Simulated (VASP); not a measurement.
# CaLaSi4 (I-4m2) in VASP: a series of runs

CaLaSi4 is run at these levels: PBEsol; tasks: single point.

Program: VASP 6.6.1. These are calculated values, not measurements. Logs are shortened: lines on timing, memory, paths and dates and some standing lists are left out, and cuts for length are marked.

## Step 1: The cell of the first run

Symmetry: I-4m2, No. 119, tetragonal system. The conventional cell has a = 4.301 Å, b = 4.301 Å, c = 13.404 Å, α = 90.00°, β = 90.00°, γ = 90.00°. Within 4.0 Å of Ca (site symmetry -4m2) lie 12 Si at 3.07 to 3.25 Å and 4 La at 3.98 Å. La (site symmetry -4m2) has 12 Si at 3.08 to 3.25 Å and 4 Ca at 3.98 Å within 4.0 Å. Si (site symmetry 2mm) has 3 Si at 2.30 to 2.39 Å and 2 La at 3.08 Å within 3.1 Å. Si (site symmetry 2mm) has 3 Si at 2.31 to 2.39 Å and 2 Ca at 3.07 Å within 3.1 Å.

## Step 2: Single point, PBEsol

File INCAR:

```
PREC     = Accurate       # precision mode
ENCUT    = 520            # plane-wave cutoff, eV
EDIFF    = 1E-6           # SCF threshold, eV
ISMEAR   = 0              # smearing method
SIGMA    = 0.05           # smearing width, eV
LREAL    = F              # projectors in reciprocal space
LASPH    = T              # aspherical terms in the spheres
NELM     = 80             # most SCF steps
ALGO     = Normal         # electronic algorithm
ISIF     = 2              # what is computed and relaxed
LWAVE    = F              # write WAVECAR
LCHARG   = T              # write CHGCAR
GGA      = PS             # functional
LELF     = T              # ELF
LVHAR    = T            
NBANDS   = 28             # bands
```

File KPOINTS:

```
Automatic mesh
0
Gamma
  10 10 10
```

File POSCAR:

```
CaLaSi4
1.0
   -2.1503452010      2.1503452010      6.7021260920
    2.1503452010     -2.1503452010      6.7021260920
    2.1503452010      2.1503452010     -6.7021260920
Ca La Si
1 1 4
Direct
    0.2500000000      0.7500000000      0.5000000000
    0.0000000000      0.0000000000      0.0000000000
    0.6641801540      0.1641801540      0.5000000000
    0.5860335879      0.5860335879      0.0000000000
    0.8358198460      0.3358198460      0.5000000000
    0.4139664121      0.4139664121      0.0000000000
```

Potentials or basis: VASP PAW PBE potentials, release 64 (Ca_sv, La, Si).

Run with:

```bash
cat potpaw_PBE.64/Ca_sv/POTCAR potpaw_PBE.64/La/POTCAR potpaw_PBE.64/Si/POTCAR > POTCAR
mpirun -np 1 vasp_std > vasp.out
```

OUTCAR:

```text
PREC = Accurate
   ENCUT = 520
   EDIFF = 1E-6
   ISMEAR = 0
   LREAL = F
   LASPH = T
   NELM = 80
   ISIF = 2
   GGA = PS

 ion  position               nearest neighbor table
   1  0.250  0.750  0.500-   6 3.07   4 3.07   6 3.07   4 3.07
   2  0.000  0.000  0.000-   3 3.08   5 3.08   3 3.08   5 3.08   6 3.25   4 3.25   4 3.25   4 3.25
                             6 3.25   4 3.25   6 3.25   6 3.25
   3  0.664  0.164  0.500-   5 2.30   4 2.39   4 2.39   2 3.08   2 3.08
   4  0.586  0.586  0.000-   6 2.31   3 2.39   3 2.39   1 3.07   1 3.07   2 3.25   2 3.25   2 3.25
                             2 3.25
   5  0.836  0.336  0.500-   3 2.30   6 2.39   6 2.39   2 3.08   2 3.08
   6  0.414  0.414  0.000-   4 2.31   5 2.39   5 2.39   1 3.07   1 3.07   2 3.25   2 3.25   2 3.25
                             2 3.25

  LATTYP: Found a body centered tetragonal cell.
 ALAT       =     4.3006904020
 C/A-ratio  =     3.1167675259

  Lattice vectors:

 A1 = (  -2.1503452010,   2.1503452010,   6.7021260920)
 A2 = (   2.1503452010,  -2.1503452010,   6.7021260920)
 A3 = (   2.1503452010,   2.1503452010,  -6.7021260920)

Analysis of symmetry for initial positions (statically):
=====================================================================
 Subroutine PRICEL returns:
 Original cell was already a primitive cell.

 Routine SETGRP: Setting up the symmetry group for a
 body centered tetragonal supercell.

 Subroutine GETGRP returns: Found  8 space group operations
 (whereof  8 operations were pure point group operations)
 out of a pool of 16 trial point group operations.

The static configuration has the point symmetry D_2d.

Analysis of symmetry for dynamics (positions and initial velocities):
=====================================================================
 Subroutine PRICEL returns:
 Original cell was already a primitive cell.

 Routine SETGRP: Setting up the symmetry group for a
 body centered tetragonal supercell.

 Subroutine GETGRP returns: Found  8 space group operations
 (whereof  8 operations were pure point group operations)
 out of a pool of 16 trial point group operations.

The dynamic configuration has the point symmetry D_2d.

 Subroutine INISYM returns: Found  8 space group operations
 (whereof  8 operations are pure point group operations),
 and found     1 'primitive' translations

----------------------------------------------------------------------------------------

                                     Primitive cell

  volume of cell :     123.9621

  direct lattice vectors                    reciprocal lattice vectors
    -2.150345201  2.150345201  6.702126092     0.000000000  0.232520806  0.074603192
     2.150345201 -2.150345201  6.702126092     0.232520806  0.000000000  0.074603192
     2.150345201  2.150345201 -6.702126092     0.232520806  0.232520806  0.000000000

  length of vectors
     7.359786894  7.359786894  7.359786894     0.244195745  0.244195745  0.328834078

  position of ions in fractional coordinates (direct lattice)
     0.250000000  0.750000000  0.500000000
     0.000000000  0.000000000  0.000000000
     0.664180154  0.164180154  0.500000000
     0.586033588  0.586033588  0.000000000
     0.835819846  0.335819846  0.500000000
     0.413966412  0.413966412  0.000000000

  ion indices of the primitive-cell ions
   primitive index   ion index
                 1           1
                 2           2
                 3           3
                 4           4
                 5           5
                 6           6

----------------------------------------------------------------------------------------

 KPOINTS: Automatic mesh

Automatic generation of k-mesh.
 Grid dimensions read from file:
 generate k-points for:   10   10   10

 Generating k-lattice:

  Cartesian coordinates                     Fractional coordinates (reciprocal lattice)
     0.000000000  0.023252081  0.007460319     0.100000000  0.000000000 -0.000000000
     0.023252081  0.000000000  0.007460319     0.000000000  0.100000000 -0.000000000
     0.023252081  0.023252081  0.000000000     0.000000000  0.000000000  0.100000000

  Length of vectors
     0.024419574  0.024419574  0.032883408

  Shift w.r.t. Gamma in fractional coordinates (k-lattice)
     0.000000000  0.000000000  0.000000000

 Subroutine IBZKPT returns following result:
 ===========================================

 Found    102 irreducible k-points:

 Following reciprocal coordinates:
            Coordinates               Weight
  0.000000  0.000000  0.000000      1.000000
  0.100000  0.000000 -0.000000      8.000000
  0.200000  0.000000 -0.000000      8.000000
  0.300000  0.000000 -0.000000      8.000000
  0.400000  0.000000 -0.000000      8.000000
  0.500000  0.000000  0.000000      4.000000
[... 16 lines left out ...]
  0.300000  0.300000 -0.000000      8.000000
  0.400000  0.300000 -0.000000     16.000000
 [... further k-points ...]
   k-points           NKPTS =    102   k-points in BZ     NKDIM =    102   number of bands    NBANDS=     28
   number of dos      NEDOS =    301   number of ions     NIONS =      6
   total plane-waves  NPLWV = 175616
   dimension x,y,z NGX =    56 NGY =   56 NGZ =   56
   dimension x,y,z NGXF=   112 NGYF=  112 NGZF=  112
   ions per type =               1   1   4
   NGX,Y,Z   is equivalent  to a cutoff of  12.65, 12.65, 12.65 a.u.
   NGXF,Y,Z  is equivalent  to a cutoff of  25.30, 25.30, 25.30 a.u.
 SYSTEM =  unknown system
   PREC   = accura    normal or accurate (medium, high low for compatibility)
   ISTART =      0    job   : 0-new  1-cont  2-samecut
   ICHARG =      2    charge: 1-file 2-atom 10-const
   ISPIN  =      1    spin polarized calculation?
   LNONCOLLINEAR =      F non collinear calculations
   LSORBIT =      F    spin-orbit coupling
   LASPH  =      T    aspherical Exc in radial PAW
   ENCUT  =  520.0 eV  38.22 Ry    6.18 a.u.  13.68 13.68 13.68*2*pi/ulx,y,z
   NELM   =     80;   NELMIN=  2; NELMDL= -5     # of ELM steps
   EDIFF  = 0.1E-05   stopping-criterion for ELM
   LREAL  =      F    real-space projection
   EDIFFG = 0.1E-04   stopping-criterion for IOM
   NSW    =      0    number of steps for IOM
   IBRION =     -1    ionic relax: 0-MD 1-quasi-New 2-CG
   NFREE  =      0    steps in history (QN), initial steepest desc. (CG)
   ISIF   =      2    stress and relaxation
   ISYM   =      2    0-nonsym 1-usesym 2-fastsym
   POTIM  = 0.5000    time-step for ionic-motion
   TEBEG  =    0.0;   TEEND  =   0.0 temperature during run
   PSTRESS=    0.0 pullay stress
   NELECT =      37.0000    total number of electrons
   NUPDOWN=      -1.0000    fix difference up-down
   EMIN   =  10.00;   EMAX   =-10.00  energy-range for DOS
   EFERMI =   0.00;   METHOD = LEGACY
   ISMEAR =     0;   SIGMA  =   0.05  broadening in eV -4-tet -1-fermi 0-gaus
   EFERMI_NEDOS =   21; number of points for ismear=-14 and -15
   IALGO  =     38    algorithm
   IMIX   =      4    mixing-type and parameters
     AMIX     =   0.40;   BMIX     =  1.00
     AMIX_MAG =   1.60;   BMIX_MAG =  1.00
  volume/ion in A,a.u.               =      20.66       139.42
  Fermi-wavevector in a.u.,A,eV,Ry     =   1.094072  2.067496 16.286075  1.196993
  Thomas-Fermi vector in A             =   2.230369
   LORBIT       =      0    0 simple, 1 ext, 2 COOP (PROOUT), +10 PAW based schemes
   GGA     = PS    functional components
   LHFCALC =     F    Hartree Fock is set to
   AEXX    =    0.0000 exact exchange contribution
   IVDW    =     0    specifies the selected vdW correction
   LEPSILON=     F    determine dielectric tensor
   LRPA    =     F    only Hartree local field effects (RPA)
 non-spin polarized calculation
 Gauss-broadening in eV      SIGMA  =   0.05
  energy-cutoff  :      520.00
  volume of cell :      123.96
 maximum number of plane-waves:      3380
   NGX = 27   NGY = 27   NGZ = 27

 number of electron      36.9999999 magnetization

 Free energy of the ion-electron system (eV)
  ---------------------------------------------------
  ext. energy  EPLUGINS =         0.00000000
  ---------------------------------------------------
  free energy    TOTEN  =       -33.96969305 eV

  energy without entropy =      -33.96744314  energy(sigma->0) =      -33.96856809

 E-fermi :   7.6440     XC(G=0): -10.2546

 val. band max:        7.6336588944   @ k =  -0.3000  -0.3000   0.2000
 cond. band min:       7.6614475542   @ k =   0.2000   0.1000  -0.0000
 fundamental gap:      0.0277886599
 Fermi energy:         7.6439990409

 k-point     1 :       0.0000    0.0000    0.0000
  band No.  band energies     occupation
      1     -33.0741      2.00000
      2     -24.7608      2.00000
      3     -14.2131      2.00000
      4     -14.2081      2.00000
      5     -14.2081      2.00000
      6      -8.7363      2.00000
[... 20 lines left out ...]
     27       9.9205      0.00000
     28      10.1225      0.00000

 k-point     2 :       0.1000    0.0000   -0.0000
  band No.  band energies     occupation
      1     -33.0739      2.00000
      2     -24.7592      2.00000
      3     -14.2133      2.00000
      4     -14.2117      2.00000
      5     -14.2077      2.00000
      6      -8.7306      2.00000
[... 20 lines left out ...]
     27       9.9587      0.00000
     28      10.2442      0.00000

 k-point     3 :       0.2000    0.0000   -0.0000
  band No.  band energies     occupation
      1     -33.0735      2.00000
      2     -24.7550      2.00000
      3     -14.2245      2.00000
      4     -14.2102      2.00000
      5     -14.2065      2.00000
      6      -8.7253      2.00000
[... 20 lines left out ...]
     27      10.0714      0.00000
     28      10.2846      0.00000

 k-point     4 :       0.3000    0.0000   -0.0000
  band No.  band energies     occupation
      1     -33.0730      2.00000
      2     -24.7499      2.00000
      3     -14.2389      2.00000
      4     -14.2078      2.00000
      5     -14.2050      2.00000
      6      -8.8313      2.00000
[... 578 lines left out ...]
     27      10.1828      0.00000
     28      10.3212      0.00000

 k-point    23 :       0.3000    0.3000   -0.0000
  band No.  band energies     occupation
      1     -33.0720      2.00000
      2     -24.7395      2.00000
      3     -14.2349      2.00000
      4     -14.2325      2.00000
      5     -14.2030      2.00000
      6      -8.7793      2.00000
[... 20 lines left out ...]
     27      10.3216      0.00000
     28      10.5433      0.00000

 k-point    24 :       0.4000    0.3000   -0.0000
  band No.  band energies     occupation
      1     -33.0716      2.00000
      2     -24.7355      2.00000
      3     -14.2446      2.00000
      4     -14.2316      2.00000
      5     -14.2015      2.00000
      6      -8.8478      2.00000
[... 20 lines left out ...]
     27      10.3305      0.00000
     28      10.5597      0.00000

 [... further k-points ...]
[... 5 lines left out ...]
  --------------------------------------------------------------------------------------
  -------------------------------------------------------------------------------------
  Total        0.0367981      0.0367981      0.0642303      0.0000000      0.0000000      0.0000000
  in kB        0.4756062      0.4756062      0.8301598      0.0000000      0.0000000      0.0000000
  external PRESSURE =       0.5937907 kB  Pullay stress =       0.0000000 kB

 VOLUME and BASIS-vectors are now :
 -----------------------------------------------------------------------------
  energy-cutoff  :      520.00
  volume of cell :      123.96
      direct lattice vectors                 reciprocal lattice vectors
    -2.150345201  2.150345201  6.702126092     0.000000000  0.232520806  0.074603192
     2.150345201 -2.150345201  6.702126092     0.232520806  0.000000000  0.074603192
     2.150345201  2.150345201 -6.702126092     0.232520806  0.232520806  0.000000000

 POSITION                                       TOTAL-FORCE (eV/Angst)
 -----------------------------------------------------------------------------------
      2.15035      0.00000      3.35106        -0.000000      0.000000      0.000000
      0.00000      0.00000      0.00000        -0.000000      0.000000      0.000000
      0.00000      2.15035      2.20071         0.000000     -0.000000     -0.008332
      0.00000      0.00000      7.85534        -0.000000      0.000000     -0.002109
      0.00000      2.15035      4.50141         0.000000     -0.000000      0.008332
      0.00000      0.00000      5.54891        -0.000000      0.000000      0.002109
 -----------------------------------------------------------------------------------
    total drift:                               -0.000000      0.000000      0.000000

  FREE ENERGIE OF THE ION-ELECTRON SYSTEM (eV)
  ---------------------------------------------------
  free  energy   TOTEN  =       -33.9696930478 eV

  energy  without entropy=      -33.9674431401  energy(sigma->0) =      -33.96856809
```

It took 11 min on 1 thread of Intel Xeon 6975P-C (Granite Rapids), shared host; peak memory 0.72 GiB.

What came out:

| Property | Result |
| --- | --- |
| Free energy | -33.9697 eV |
| Pressure | 0.1 GPa |
| Largest force | 0.008 eV/Å |
| Band gap on the k mesh | zero (an odd number of electrons rules out a gap without spin polarisation) |

Forces in eV/Å, atoms in the order of the input:
```
Ca   0.000  0.000  0.000
La   0.000  0.000  0.000
Si   0.000  0.000 -0.008
Si   0.000  0.000 -0.002
Si   0.000  0.000  0.008
Si   0.000  0.000  0.002
```

Caveat: the PAW data sets were made with another functional, which shifts forces and pressure a little; spin-orbit coupling is left out, which moves the levels of the heavy elements.

## Step 3: Single point, PBEsol

File INCAR:

```
SYSTEM = CaLaSi4
  PREC = Accurate
  ENCUT = 520
  EDIFF = 1E-6
  ISMEAR = 0
  SIGMA = 0.05
  LREAL = Auto
  LASPH = .True.
  NELM = 60
  ALGO = Normal
  ISIF = 2
  LWAVE = .False.
  LCHARG = .False.
  GGA = PS
  NBANDS = 114
```

File KPOINTS:

```
regular mesh
0
Gamma
  3 3 3
  0 0 0
```

File POSCAR:

```
CaLaSi4
1.0
   -2.1503452010      6.4510356029      6.7021260920
    6.4510356029      2.1503452010     -6.7021260920
   -6.4510356029     -2.1503452010     -6.7021260920
Ca La Si
5 5 20
Direct
    0.3000000000      0.4500000000      0.3500000000
    0.9000000000      0.8500000000      0.5500000000
    0.1000000000      0.6500000000      0.9500000000
    0.7000000000      0.0500000000      0.1500000000
    0.5000000000      0.2500000000      0.7500000000
    0.6000000000      0.4000000000      0.2000000000
    0.2000000000      0.8000000000      0.4000000000
    0.4000000000      0.6000000000      0.8000000000
    0.0000000000      0.0000000000      0.0000000000
    0.8000000000      0.2000000000      0.6000000000
    0.7000000000      0.6358198460      0.7358198460
    0.3000000000      0.0358198460      0.9358198460
    0.5000000000      0.8358198460      0.3358198460
    0.1000000000      0.2358198460      0.5358198460
    0.9000000000      0.4358198460      0.1358198460
    0.6000000000      0.8139664121      0.6139664121
    0.2000000000      0.2139664121      0.8139664121
    0.4000000000      0.0139664121      0.2139664121
    0.0000000000      0.4139664121      0.4139664121
    0.8000000000      0.6139664121      0.0139664121
    0.7000000000      0.4641801540      0.5641801540
    0.3000000000      0.8641801540      0.7641801540
    0.5000000000      0.6641801540      0.1641801540
    0.1000000000      0.0641801540      0.3641801540
    0.9000000000      0.2641801540      0.9641801540
    0.4000000000      0.1860335879      0.3860335879
    1.0000000000      0.5860335879      0.5860335879
    0.2000000000      0.3860335879      0.9860335879
    0.8000000000      0.7860335879      0.1860335879
    0.6000000000      0.9860335879      0.7860335879
```

Potentials or basis: VASP PAW PBE potentials, release 64 (Ca_sv, La, Si).

Run with:

```bash
cat potpaw_PBE.64/Ca_sv/POTCAR potpaw_PBE.64/La/POTCAR potpaw_PBE.64/Si/POTCAR > POTCAR
mpirun -np 1 vasp_std > vasp.out
```

Wall time 22 min (1 thread of Intel Xeon 6975P-C (Granite Rapids), shared host); peak memory 0.9 GiB.

The run converged. Its results:

```yaml
Free_energy: -169.7471 eV
Pressure: 0.1 GPa
Largest_force: 0.061 eV/Å
Band_gap_on_the_k_mesh: zero (an odd number of electrons rules out a gap without spin polarisation)
```

Forces in eV/Å, atoms in the order of the input:
```
Ca   0.000  0.000  0.000
Ca   0.000  0.000  0.000
Ca   0.000  0.000  0.000
Ca   0.000  0.000  0.000
Ca   0.000  0.000  0.000
La   0.000  0.000  0.000
La   0.000  0.000  0.000
La   0.000  0.000  0.000
La   0.000  0.000  0.000
La   0.000  0.000  0.000
Si   0.000  0.000  0.035
Si   0.000  0.000  0.035
Si   0.000  0.000  0.035
Si   0.000  0.000  0.035
Si   0.000  0.000  0.035
Si   0.000  0.000 -0.061
Si   0.000  0.000 -0.061
Si   0.000  0.000 -0.061
Si   0.000  0.000 -0.061
Si   0.000  0.000 -0.061
Si   0.000  0.000 -0.035
Si   0.000  0.000 -0.035
Si   0.000  0.000 -0.035
Si   0.000  0.000 -0.035
Si   0.000  0.000 -0.035
Si   0.000  0.000  0.061
Si   0.000  0.000  0.061
Si   0.000  0.000  0.061
Si   0.000  0.000  0.061
Si   0.000  0.000  0.061
```

Stress tensor (GPa, compression positive):
```
0.05 0.00 0.00
0.00 0.05 0.00
0.00 0.00 0.13
```

Levels at points of the mesh, in eV from the Fermi level:
| k point | band 89 | band 90 | band 91 | band 92 | band 93 | band 94 | band 95 | band 96 |
| --- | --- | --- | --- | --- | --- | --- | --- | --- |
| (0.00, 0.00, 0.00) | -1.78 | -1.08 | -0.29 | 0.58 | 0.58 | 0.58 | 0.58 | 0.89 |

Caveat: the PAW data sets were made with another functional, which shifts forces and pressure a little; spin-orbit coupling is left out, which moves the levels of the heavy elements.

The gap in the log of VASP goes by the Fermi energy; the results here count the filled bands.